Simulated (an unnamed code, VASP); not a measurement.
## InSi26C27 (Moissanite 3C): VASP beside the unnamed code

Wanted: the spread between two codes on one cell, functional and k mesh. The structure shown is the end of the VASP relaxation below.

Calculated with the unnamed code; plane waves, with VASP 6.6.1 beside it; single point at PBEsol.

## (1) The structure

The cell holds 54 atoms: 1 In, 26 Si and 27 C. Its edges and angles: a = 9.245 Å, b = 9.245 Å, c = 9.245 Å, α = 60.0°, β = 60.0°, γ = 60.0°. It derives from SiC (Moissanite 3C). Nearest the centre at fractional (0.000, 0.000, 0.000): In1 at 0.01 Å, C48 at 2.13 Å, C52 at 2.13 Å, C54 at 2.13 Å, C36 at 2.14 Å, Si22 at 3.10 Å, Si20 at 3.10 Å, Si2 at 3.10 Å.

## (2) VASP: relaxation, PBEsol

This run makes the geometry at which the two programs are then compared.

Lines of VASP's logs that name or quote its potential files are left out.

INCAR

```
SYSTEM = InSi26C27
PREC = Normal
ENCUT = 400
EDIFF = 1E-05
NELM = 120
ISMEAR = 0
SIGMA = 0.05
LREAL = Auto
ALGO = Fast
GGA = PS
NBANDS = 152
ISPIN = 2
MAGMOM = 0.6 0 0 0 0 0 0 0 0 0 0 0 0 0 0 0 0 0 0 0 0 0 0 0 0 0 0 0 0 0 0 0 0 0 0 0.6 0 0 0 0 0 0 0 0 0 0 0 0.6 0 0 0 0.6 0 0
LORBIT = 11
LWAVE = True
LCHARG = .TRUE.
KPAR = 4
NCORE = 2
IBRION = 2
NSW = 50
ISIF = 2
EDIFFG = -0.03
POTIM = 0.4
MAXMIX = 40
ISYM = 0
```

POSCAR

```
InSi26C27
1.0
    0.0000000000      6.5370000000      6.5370000000
    6.5370000000      0.0000000000      6.5370000000
    6.5370000000      6.5370000000      0.0000000000
In Si C
1 26 27
Direct
    0.0008779000      0.0020611700      0.9985158400
    0.9993598600      0.0022996000      0.3315151500
    0.9975661900      0.9992041900      0.6734468800
    0.0015683200      0.3319546700      0.9955713100
    0.0000000000      0.3333333300      0.3333333300
    0.9997056200      0.3321761300      0.6644633000
    0.0011527000      0.6649240800      0.0036316600
    0.9961446800      0.6721351600      0.3341359000
    0.0000000000      0.6666666700      0.6666666700
    0.3349033100      0.9994405600      0.9963294000
    0.3333333300      0.0000000000      0.3333333300
    0.3334003000      0.0015639300      0.6675848200
    0.3333333300      0.3333333300      0.0000000000
    0.3333333300      0.3333333300      0.3333333300
    0.3333333300      0.3333333300      0.6666666700
    0.3418973600      0.6670987800      0.9981272100
    0.3333333300      0.6666666700      0.3333333300
    0.3333333300      0.6666666700      0.6666666700
    0.6715160200      0.9971234100      0.9969639700
    0.6608340300      0.0027959100      0.3337317400
    0.6666666700      0.0000000000      0.6666666700
    0.6679661300      0.3308472100      0.0002102600
    0.6666666700      0.3333333300      0.3333333300
    0.6666666700      0.3333333300      0.6666666700
    0.6666666700      0.6666666700      0.0000000000
    0.6666666700      0.6666666700      0.3333333300
    0.6666666700      0.6666666700      0.6666666700
    0.2500000000      0.2500000000      0.2500000000
    0.2500000000      0.2500000000      0.5833333300
    0.2500000000      0.2500000000      0.9166666700
    0.2500000000      0.5833333300      0.2500000000
    0.2500000000      0.5833333300      0.5833333300
    0.2500000000      0.5833333300      0.9166666700
    0.2500000000      0.9166666700      0.2500000000
    0.2500000000      0.9166666700      0.5833333300
    0.2527268100      0.9167898700      0.9106674000
    0.5833333300      0.2500000000      0.2500000000
    0.5833333300      0.2500000000      0.5833333300
    0.5833333300      0.2500000000      0.9166666700
    0.5833333300      0.5833333300      0.2500000000
    0.5833333300      0.5833333300      0.5833333300
    0.5833333300      0.5833333300      0.9166666700
    0.5833333300      0.9166666700      0.2500000000
    0.5833333300      0.9166666700      0.5833333300
    0.5833333300      0.9166666700      0.9166666700
    0.9166666700      0.2500000000      0.2500000000
    0.9166666700      0.2500000000      0.5833333300
    0.9174243800      0.2509988600      0.9176126100
    0.9166666700      0.5833333300      0.2500000000
    0.9166666700      0.5833333300      0.5833333300
    0.9166666700      0.5833333300      0.9166666700
    0.9144035100      0.9121130500      0.2522102300
    0.9166666700      0.9166666700      0.5833333300
    0.9226641400      0.9093035000      0.9130237200
```

KPOINTS

```
Automatic mesh
0
Gamma
2 2 2
0 0 0
```

PAW data sets: In, Si and C (PBE family, release 64).

Started as:

```
$ mpirun -np 8 vasp_std
```

Numbers of over 12 decimals in the logs are rounded to 6 here.

The log of the run:

```text
[banner, memory and clock lines left out]
running    8 mpi-ranks, on    1 nodes
[...]
|                                                                             |
|               ----> ADVICE to this user running VASP <----                  |
|                                                                             |
|     You enforced a specific xc type in the INCAR file but a different       |
|     [... a line on the potential file left out ...]
|     I HOPE YOU KNOW WHAT YOU ARE DOING!                                     |
|                                                                             |

 LDA part: xc-table for (Slater+PW92), standard interpolation
 POSCAR, INCAR and KPOINTS ok, starting setup
[...]
entering main loop
       N       E                     dE             d eps       ncg     rms          rms(c)
DAV:   1     0.510369128167E+03    0.51037E+03   -0.82527E+04  4864   0.103E+03
DAV:   2    -0.405695566533E+03   -0.91606E+03   -0.86864E+03  5960   0.210E+02
[...]
RMM:  16    -0.418619323401E+03    0.59497E-05   -0.17010E-05  3275   0.885E-03
   1 F= -.41861932E+03 E0= -.41861392E+03  d E =-.418619E+03  mag=     0.0056
[... from here on, the cycles between the ionic steps are left out ...]
   2 F= -.42141335E+03 E0= -.42140674E+03  d E =-.279403E+01  mag=     0.0340
   3 F= -.42166601E+03 E0= -.42165896E+03  d E =-.304669E+01  mag=     0.0101
   4 F= -.42183023E+03 E0= -.42182304E+03  d E =-.164217E+00  mag=     0.0746
   5 F= -.42184838E+03 E0= -.42184116E+03  d E =-.182369E+00  mag=     0.0522
   6 F= -.42186334E+03 E0= -.42185603E+03  d E =-.149590E-01  mag=     0.0223
   7 F= -.42186367E+03 E0= -.42185636E+03  d E =-.152877E-01  mag=     0.0191
   8 F= -.42186661E+03 E0= -.42185929E+03  d E =-.293918E-02  mag=     0.0108
   9 F= -.42186690E+03 E0= -.42185958E+03  d E =-.323317E-02  mag=     0.0052
  10 F= -.42186861E+03 E0= -.42186129E+03  d E =-.170774E-02  mag=    -0.0132
  11 F= -.42186879E+03 E0= -.42186147E+03  d E =-.188606E-02  mag=    -0.0190
  12 F= -.42186967E+03 E0= -.42186235E+03  d E =-.883410E-03  mag=    -0.0192
 trial-energy change:   -0.000883  1 .order   -0.000864   -0.001448   -0.000281
 step:   1.3677(harm=  1.3677)  dis= 0.00321  next Energy=  -421.869687 (dE=-0.898E-03)
 reached required accuracy - stopping structural energy minimisation
 writing wavefunctions
```

OUTCAR, selected parts (step 2):

```text
  FREE ENERGIE OF THE ION-ELECTRON SYSTEM (eV)
  ---------------------------------------------------
  free  energy   TOTEN  =      -421.8696721838 eV

  energy  without entropy=     -421.8550372773  energy(sigma->0) =     -421.86235473

 reached required accuracy - stopping structural energy minimisation

 magnetization (x)
# of ion       s       p       d       tot
------------------------------------------
    1        0.000  -0.002  -0.001  -0.003
    2        0.000  -0.000   0.000  -0.000
    3        0.000  -0.000   0.000  -0.000
    4        0.000  -0.000   0.000  -0.000
    5        0.000   0.000   0.000   0.000
    6        0.000  -0.000   0.000  -0.000
    7        0.000  -0.000   0.000  -0.000
    8        0.000  -0.000   0.000  -0.000
    9        0.000   0.000   0.000   0.000
   10        0.000  -0.000   0.000  -0.000
   11        0.000   0.000   0.000   0.000
   12        0.000  -0.000   0.000  -0.000
   13        0.000   0.000   0.000   0.000
[...]
--------------------------------------------------
tot         -0.000  -0.013  -0.001  -0.013
```

The PAW data sets were made with PBE, which is usual practice but a small mismatch for other functionals. The data set In keeps the semicore shell frozen, which is cheaper and a little less accurate.

(Continued in part 2 of 2.)

[Lines on the potential files, build, host, timing and source positions are cut from VASP's logs without a mark.]

[Logs are printed without paths, hosts, clocks, repeated set-up lines and the standing remarks that a program may print on its own settings, such as how far it seeks lower states.]

[Hosts, paths, dates, database ids (printed as entryN), source tags and the programs' standing remarks are cut or masked in the printed files.]
